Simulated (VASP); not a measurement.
# LiMg3 (Fm-3m) in VASP: notebook

Runs on LiMg3. Level: PBEsol. Tasks: single point, relaxation of cell and atoms.

Program: VASP 6.6.1. These are calculated values, not measurements. Logs are shortened: lines on timing, memory, paths and dates and some standing lists are left out, and cuts for length are marked.

## (1) The cell of the first run

It takes space group Fm-3m (No. 225, cubic). The conventional cell has a = 6.987 Å, b = 6.987 Å, c = 6.987 Å, α = 90.00°, β = 90.00°, γ = 90.00°. Within 4.0 Å of Li (site symmetry m-3m) lie 14 Mg at 3.03 to 3.49 Å. Within 4.0 Å of Mg (site symmetry m-3m) lie 8 Mg at 3.03 Å and 6 Li at 3.49 Å. Within 4.0 Å of Mg (site symmetry -43m) lie 4 Li at 3.03 Å and 10 Mg at 3.03 to 3.49 Å.

## (2) Single point, PBEsol

Input file INCAR:

```
SYSTEM = LiMg3
ALGO = Normal ; EDIFF = 1E-6
ENCUT = 520 ; GGA = PS
ISIF = 2 ; ISMEAR = 0
LASPH = .True. ; LCHARG = .False.
LREAL = .False. ; LWAVE = .False.
NBANDS = 12 ; NELM = 60
PREC = Accurate ; SIGMA = 0.02
```

Input file KPOINTS:

```
k-points
0
Gamma
  7 7 7
  0 0 0
```

Input file POSCAR:

```
LiMg3
1.0
    0.0000000000      3.4933644246      3.4933644246
    3.4933644246      0.0000000000      3.4933644246
    3.4933644246      3.4933644246      0.0000000000
Li Mg
1 3
Direct
    0.5000000000      0.5000000000      0.5000000000
    0.0000000000      0.0000000000      0.0000000000
    0.2500000000      0.2500000000      0.2500000000
    0.7500000000      0.7500000000      0.7500000000
```

Potentials or basis: VASP PAW PBE potentials, release 64 (Li_sv, Mg).

Run with:

```console
$ cat potpaw_PBE.64/Li_sv/POTCAR potpaw_PBE.64/Mg/POTCAR > POTCAR
$ mpirun -np 1 vasp_std > vasp.out
```

OUTCAR:

```text
SYSTEM = LiMg3
   EDIFF = 1E-6
   ENCUT = 520
   GGA = PS
   ISIF = 2
   ISMEAR = 0
   LASPH = .True.
   LREAL = .False.
   NELM = 60
   PREC = Accurate

 ion  position               nearest neighbor table
   1  0.500  0.500  0.500-   3 3.03   4 3.03   3 3.03   3 3.03   3 3.03   4 3.03   4 3.03   4 3.03

   2  0.000  0.000  0.000-   3 3.03   4 3.03   4 3.03   4 3.03   4 3.03   3 3.03   3 3.03   3 3.03

   3  0.250  0.250  0.250-   1 3.03   2 3.03   2 3.03   2 3.03   2 3.03   1 3.03   1 3.03   1 3.03
                             4 3.49   4 3.49   4 3.49   4 3.49   4 3.49   4 3.49
   4  0.750  0.750  0.750-   1 3.03   2 3.03   1 3.03   1 3.03   1 3.03   2 3.03   2 3.03   2 3.03
                             3 3.49   3 3.49   3 3.49   3 3.49   3 3.49   3 3.49

  LATTYP: Found a face centered cubic cell.
 ALAT       =     6.9867288492

  Lattice vectors:

 A1 = (   0.0000000000,   3.4933644246,   3.4933644246)
 A2 = (   3.4933644246,   0.0000000000,   3.4933644246)
 A3 = (   3.4933644246,   3.4933644246,   0.0000000000)

Analysis of symmetry for initial positions (statically):
=====================================================================
 Subroutine PRICEL returns:
 Original cell was already a primitive cell.

 Routine SETGRP: Setting up the symmetry group for a
 face centered cubic supercell.

 Subroutine GETGRP returns: Found 48 space group operations
 (whereof 48 operations were pure point group operations)
 out of a pool of 48 trial point group operations.

The static configuration has the point symmetry O_h .

Analysis of symmetry for dynamics (positions and initial velocities):
=====================================================================
 Subroutine PRICEL returns:
 Original cell was already a primitive cell.

 Routine SETGRP: Setting up the symmetry group for a
 face centered cubic supercell.

 Subroutine GETGRP returns: Found 48 space group operations
 (whereof 48 operations were pure point group operations)
 out of a pool of 48 trial point group operations.

The dynamic configuration has the point symmetry O_h .

 Subroutine INISYM returns: Found 48 space group operations
 (whereof 48 operations are pure point group operations),
 and found     1 'primitive' translations

----------------------------------------------------------------------------------------

                                     Primitive cell

  volume of cell :      85.2632

  direct lattice vectors                    reciprocal lattice vectors
     0.000000000  3.493364425  3.493364425    -0.143128497  0.143128497  0.143128497
     3.493364425  0.000000000  3.493364425     0.143128497 -0.143128497  0.143128497
     3.493364425  3.493364425  0.000000000     0.143128497  0.143128497 -0.143128497

  length of vectors
     4.940363348  4.940363348  4.940363348     0.247905829  0.247905829  0.247905829

  position of ions in fractional coordinates (direct lattice)
     0.500000000  0.500000000  0.500000000
     0.000000000  0.000000000  0.000000000
     0.250000000  0.250000000  0.250000000
     0.750000000  0.750000000  0.750000000

  ion indices of the primitive-cell ions
   primitive index   ion index
                 1           1
                 2           2
                 3           3
                 4           4

----------------------------------------------------------------------------------------

 KPOINTS: k-points

Automatic generation of k-mesh.
 Grid dimensions read from file:
 generate k-points for:    7    7    7

 Generating k-lattice:

  Cartesian coordinates                     Fractional coordinates (reciprocal lattice)
    -0.020446928  0.020446928  0.020446928     0.142857143  0.000000000  0.000000000
     0.020446928 -0.020446928  0.020446928     0.000000000  0.142857143  0.000000000
     0.020446928  0.020446928 -0.020446928     0.000000000  0.000000000  0.142857143

  Length of vectors
     0.035415118  0.035415118  0.035415118

  Shift w.r.t. Gamma in fractional coordinates (k-lattice)
     0.000000000  0.000000000  0.000000000

 Subroutine IBZKPT returns following result:
 ===========================================

 Found     20 irreducible k-points:

 Following reciprocal coordinates:
            Coordinates               Weight
  0.000000  0.000000  0.000000      1.000000
  0.142857  0.000000  0.000000      8.000000
  0.285714  0.000000  0.000000      8.000000
  0.428571  0.000000  0.000000      8.000000
  0.142857  0.142857  0.000000      6.000000
  0.285714  0.142857  0.000000     24.000000
[... 12 lines left out ...]
 -0.428571  0.428571  0.142857     24.000000
 -0.285714  0.428571  0.142857     24.000000
   k-points           NKPTS =     20   k-points in BZ     NKDIM =     20   number of bands    NBANDS=     12
   number of dos      NEDOS =    301   number of ions     NIONS =      4
   total plane-waves  NPLWV =  64000
   dimension x,y,z NGX =    40 NGY =   40 NGZ =   40
   dimension x,y,z NGXF=    80 NGYF=   80 NGZF=   80
   ions per type =               1   3
   NGX,Y,Z   is equivalent  to a cutoff of  13.46, 13.46, 13.46 a.u.
   NGXF,Y,Z  is equivalent  to a cutoff of  26.92, 26.92, 26.92 a.u.
 SYSTEM =  LiMg3
   PREC   = accura    normal or accurate (medium, high low for compatibility)
   ISTART =      0    job   : 0-new  1-cont  2-samecut
   ICHARG =      2    charge: 1-file 2-atom 10-const
   ISPIN  =      1    spin polarized calculation?
   LNONCOLLINEAR =      F non collinear calculations
   LSORBIT =      F    spin-orbit coupling
   LASPH  =      T    aspherical Exc in radial PAW
   ENCUT  =  520.0 eV  38.22 Ry    6.18 a.u.   9.19  9.19  9.19*2*pi/ulx,y,z
   NELM   =     60;   NELMIN=  2; NELMDL= -5     # of ELM steps
   EDIFF  = 0.1E-05   stopping-criterion for ELM
   LREAL  =      F    real-space projection
   EDIFFG = 0.1E-04   stopping-criterion for IOM
   NSW    =      0    number of steps for IOM
   IBRION =     -1    ionic relax: 0-MD 1-quasi-New 2-CG
   NFREE  =      0    steps in history (QN), initial steepest desc. (CG)
   ISIF   =      2    stress and relaxation
   ISYM   =      2    0-nonsym 1-usesym 2-fastsym
   POTIM  = 0.5000    time-step for ionic-motion
   TEBEG  =    0.0;   TEEND  =   0.0 temperature during run
   PSTRESS=    0.0 pullay stress
   NELECT =       9.0000    total number of electrons
   NUPDOWN=      -1.0000    fix difference up-down
   EMIN   =  10.00;   EMAX   =-10.00  energy-range for DOS
   EFERMI =   0.00;   METHOD = LEGACY
   ISMEAR =     0;   SIGMA  =   0.02  broadening in eV -4-tet -1-fermi 0-gaus
   EFERMI_NEDOS =   21; number of points for ismear=-14 and -15
   IALGO  =     38    algorithm
   IMIX   =      4    mixing-type and parameters
     AMIX     =   0.40;   BMIX     =  1.00
     AMIX_MAG =   1.60;   BMIX_MAG =  1.00
  volume/ion in A,a.u.               =      21.32       143.85
  Fermi-wavevector in a.u.,A,eV,Ry     =   0.773693  1.462067  8.144451  0.598600
  Thomas-Fermi vector in A             =   1.875591
   LORBIT       =      0    0 simple, 1 ext, 2 COOP (PROOUT), +10 PAW based schemes
   GGA     = PS    functional components
   LHFCALC =     F    Hartree Fock is set to
   AEXX    =    0.0000 exact exchange contribution
   IVDW    =     0    specifies the selected vdW correction
   LEPSILON=     F    determine dielectric tensor
   LRPA    =     F    only Hartree local field effects (RPA)
 non-spin polarized calculation
 Gauss-broadening in eV      SIGMA  =   0.02
  energy-cutoff  :      520.00
  volume of cell :       85.26
 maximum number of plane-waves:      2309
 NGX is ok and might be reduce to    40
   NGX = 19   NGY = 19   NGZ = 19

 number of electron       9.0000003 magnetization

 Free energy of the ion-electron system (eV)
  ---------------------------------------------------
  ext. energy  EPLUGINS =         0.00000000
  ---------------------------------------------------
  free energy    TOTEN  =        -7.24805109 eV

  energy without entropy =       -7.24699184  energy(sigma->0) =       -7.24752146

 E-fermi :   2.2471     XC(G=0):  -8.3462

 val. band max:        2.1957173765   @ k =   0.4286   0.1429   0.0000
 cond. band min:       2.2530286778   @ k =   0.2857   0.1429   0.0000
 fundamental gap:      0.0573113013
 Fermi energy:         2.2471092513

 k-point     1 :       0.0000    0.0000    0.0000
  band No.  band energies     occupation
      1     -43.4737      2.00000
      2      -4.1233      2.00000
      3       4.0125      0.00000
      4       4.0125      0.00000
      5       4.0125      0.00000
      6       4.0998      0.00000
      7       4.0998      0.00000
      8       4.0998      0.00000
      9       6.0863      0.00000
     10       6.7641      0.00000
     11       6.7641      0.00000
     12       6.7641      0.00000

 k-point     2 :       0.1429    0.0000    0.0000
  band No.  band energies     occupation
      1     -43.4738      2.00000
      2      -3.9459      2.00000
      3       2.1665      2.00000
      4       3.4153      0.00000
      5       3.4153      0.00000
      6       4.8065      0.00000
      7       5.0330      0.00000
      8       5.0330      0.00000
      9       5.4892      0.00000
     10       5.4892      0.00000
     11       6.4252      0.00000
     12       7.1906      0.00000

 k-point     3 :       0.2857    0.0000    0.0000
  band No.  band energies     occupation
      1     -43.4737      2.00000
      2      -3.4185      2.00000
      3       0.3359      2.00000
      4       3.1251      0.00000
      5       3.1251      0.00000
      6       4.3578      0.00000
      7       4.3578      0.00000
      8       4.6689      0.00000
      9       6.1160      0.00000
     10       6.3940      0.00000
     11       6.3940      0.00000
     12       8.6240      0.00000

 k-point     4 :       0.4286    0.0000    0.0000
  band No.  band energies     occupation
      1     -43.4738      2.00000
      2      -2.5832      2.00000
      3      -1.1693      2.00000
      4       3.1813      0.00000
      5       3.1813      0.00000
      6       3.6029      0.00000
      7       3.6029      0.00000
      8       4.5144      0.00000
      9       5.9609      0.00000
     10       8.0546      0.00000
     11       8.0546      0.00000
     12       9.9122      0.00000

 k-point     5 :       0.1429    0.1429    0.0000
  band No.  band energies     occupation
      1     -43.4738      2.00000
      2      -3.8866      2.00000
      3       2.6597      0.00000
      4       2.6597      0.00000
      5       3.3398      0.00000
      6       3.5837      0.00000
      7       4.3474      0.00000
      8       5.9074      0.00000
      9       5.9074      0.00000
     10       6.9967      0.00000
     11       6.9967      0.00000
     12       7.2780      0.00000
[... 168 lines left out ...]
      1     -43.4737      2.00000
      2      -2.9501      2.00000
      3       0.6023      2.00000
      4       0.9047      2.00000
      5       2.0368      2.00000
      6       4.0125      0.00000
      7       4.3376      0.00000
      8       5.3340      0.00000
      9       7.3277      0.00000
     10       7.6734      0.00000
     11       7.9012      0.00000
     12       9.5742      0.00000

 k-point    18 :      -0.4286    0.2857    0.1429
  band No.  band energies     occupation
      1     -43.4738      2.00000
      2      -2.1099      2.00000
      3      -0.7633      2.00000
      4       0.7634      2.00000
      5       1.3924      2.00000
      6       4.1829      0.00000
      7       4.6751      0.00000
      8       5.8400      0.00000
      9       7.4497      0.00000
     10       7.7676      0.00000
     11       8.0971      0.00000
     12       9.0813      0.00000

 k-point    19 :      -0.4286    0.4286    0.1429
  band No.  band energies     occupation
      1     -43.4737      2.00000
      2      -1.8052      2.00000
      3      -0.2395      2.00000
      4       0.1215      2.00000
      5       0.7459      2.00000
      6       3.5663      0.00000
      7       4.0753      0.00000
      8       6.4602      0.00000
      9       8.0427      0.00000
     10       8.9064      0.00000
     11       9.8944      0.00000
     12       9.9872      0.00000

 k-point    20 :      -0.2857    0.4286    0.1429
  band No.  band energies     occupation
      1     -43.4737      2.00000
      2      -1.2159      2.00000
      3      -0.8457      2.00000
      4      -0.3232      2.00000
      5       0.7969      2.00000
      6       4.0524      0.00000
      7       5.6004      0.00000
      8       5.8682      0.00000
      9       6.2026      0.00000
     10       9.0712      0.00000
     11       9.1648      0.00000
     12       9.6874      0.00000

------------------------ aborting loop because EDIFF is reached ----------------------------------------

  FORCE on cell =-STRESS in cart. coord.  units (eV):
  Direction    XX          YY          ZZ          XY          YZ          ZX
  --------------------------------------------------------------------------------------
  -------------------------------------------------------------------------------------
  Total       -0.0230213     -0.0230213     -0.0230213     -0.0000000      0.0000000      0.0000000
  in kB       -0.4325914     -0.4325914     -0.4325914     -0.0000000      0.0000000      0.0000000
  external PRESSURE =      -0.4325914 kB  Pullay stress =       0.0000000 kB

 VOLUME and BASIS-vectors are now :
 -----------------------------------------------------------------------------
  energy-cutoff  :      520.00
  volume of cell :       85.26
      direct lattice vectors                 reciprocal lattice vectors
     0.000000000  3.493364425  3.493364425    -0.143128497  0.143128497  0.143128497
     3.493364425  0.000000000  3.493364425     0.143128497 -0.143128497  0.143128497
     3.493364425  3.493364425  0.000000000     0.143128497  0.143128497 -0.143128497

 POSITION                                       TOTAL-FORCE (eV/Angst)
 -----------------------------------------------------------------------------------
      3.49336      3.49336      3.49336        -0.000000     -0.000000     -0.000000
      0.00000      0.00000      0.00000        -0.000000     -0.000000     -0.000000
      1.74668      1.74668      1.74668        -0.000000      0.000000     -0.000000
      5.24005      5.24005      5.24005         0.000000      0.000000      0.000000
 -----------------------------------------------------------------------------------
    total drift:                                0.000000     -0.000000      0.000000

  FREE ENERGIE OF THE ION-ELECTRON SYSTEM (eV)
  ---------------------------------------------------
  free  energy   TOTEN  =        -7.2480510889 eV

  energy  without entropy=       -7.2469918378  energy(sigma->0) =       -7.24752146
```

Wall time 32 s (1 thread of Intel Xeon 8259CL, shared host); peak memory 0.24 GiB.

What came out:

| Property | Result |
| --- | --- |
| Free energy | -7.2481 eV |
| Band gap on the k mesh | zero (an odd number of electrons rules out a gap without spin polarisation) |

Levels at points of the mesh, in eV from the Fermi level:
| k point | band 1 | band 2 | band 3 | band 4 | band 5 | band 6 | band 7 | band 8 |
| --- | --- | --- | --- | --- | --- | --- | --- | --- |
| (0.00, 0.00, 0.00) | -45.72 | -6.37 | 1.77 | 1.77 | 1.77 | 1.85 | 1.85 | 1.85 |

Caveat: the cutoff is under 1.25 times the usual one of these potentials, so pressure, stress and relaxed cells hold a basis-set (Pulay) error; the PAW data sets were made with another functional, which shifts forces and pressure a little.

## (3) Relaxation of cell and atoms, PBEsol

This run uses another cell than the first one, of 21.14 Å³/atom.

Input file INCAR:

```
SYSTEM = LiMg3
ALGO = Normal
EDIFF = 1E-7
EDIFFG = -0.02
ENCUT = 600
GGA = PS
IBRION = 2
ISIF = 3
ISMEAR = 0
LASPH = .TRUE.
LCHARG = .FALSE.
LREAL = .FALSE.
LWAVE = .FALSE.
NELM = 100
NSW = 80
PREC = Accurate
SIGMA = 0.02
```

Input file KPOINTS:

```
k-points
0
G
  7 7 7
  0 0 0
```

Input file POSCAR:

```
LiMg3
1.0
    0.0000000000      3.4836850000      3.4836850000
    3.4836850000      0.0000000000      3.4836850000
    3.4836850000      3.4836850000      0.0000000000
Li Mg
1 3
Direct
    0.5000000000      0.5000000000      0.5000000000
    0.0000000000      0.0000000000      0.0000000000
    0.2500000000      0.2500000000      0.2500000000
    0.7500000000      0.7500000000      0.7500000000
```

Potentials or basis: VASP PAW PBE potentials, release 64 (Li_sv, Mg).

Run with:

```console
$ cat potpaw_PBE.64/Li_sv/POTCAR potpaw_PBE.64/Mg/POTCAR > POTCAR
$ mpirun -np 1 vasp_std > vasp.out
```

Wall time 57 s (1 thread of Intel Xeon 8259CL, shared host); peak memory 0.25 GiB.

It converged, with:

| Property | Result |
| --- | --- |
| Free energy | -7.2486 eV |
| Relaxed volume | 21.23 Å³/atom |
| Relaxed cell | a = 4.934 Å, b = 4.934 Å, c = 4.934 Å, α = 60.00°, β = 60.00°, γ = 60.00° |
| Space group after relaxing (to 0.1 Å) | Fm-3m (No. 225) |
| Energy gained by relaxing | 0.1 meV/atom |
| Ionic steps | 2 |
| Pressure after relaxing | 0.1 GPa |
| Band gap on the k mesh | zero (an odd number of electrons rules out a gap without spin polarisation) |

The path:
| step | energy change (eV) | largest force (eV/Å) | pressure (GPa) | volume (Å³) |
| --- | --- | --- | --- | --- |
| 1 | 0.0000 | 0.0000 | 0.22 | 84.56 |
| 2 | -0.0003 | 0.0000 | 0.08 | 84.92 |

Final structure:
```
Li Mg
1.0
     0.00000    3.48862    3.48862
     3.48862    0.00000    3.48862
     3.48862    3.48862    0.00000
Li Mg
1 3
Direct
  0.50000 0.50000 0.50000
  0.00000 0.00000 0.00000
  0.25000 0.25000 0.25000
  0.75000 0.75000 0.75000
```

Levels at points of the mesh, in eV from the Fermi level:
```
           k point  band 1  band 2  band 3  band 4  band 5  band 6  band 7  band 8
(0.00, 0.00, 0.00)  -45.71   -6.38    1.77    1.77    1.77    1.86    1.86    1.86
```

Caveat: the cutoff is under 1.25 times the usual one of these potentials, so pressure, stress and relaxed cells hold a basis-set (Pulay) error; the PAW data sets were made with another functional, which shifts forces and pressure a little.
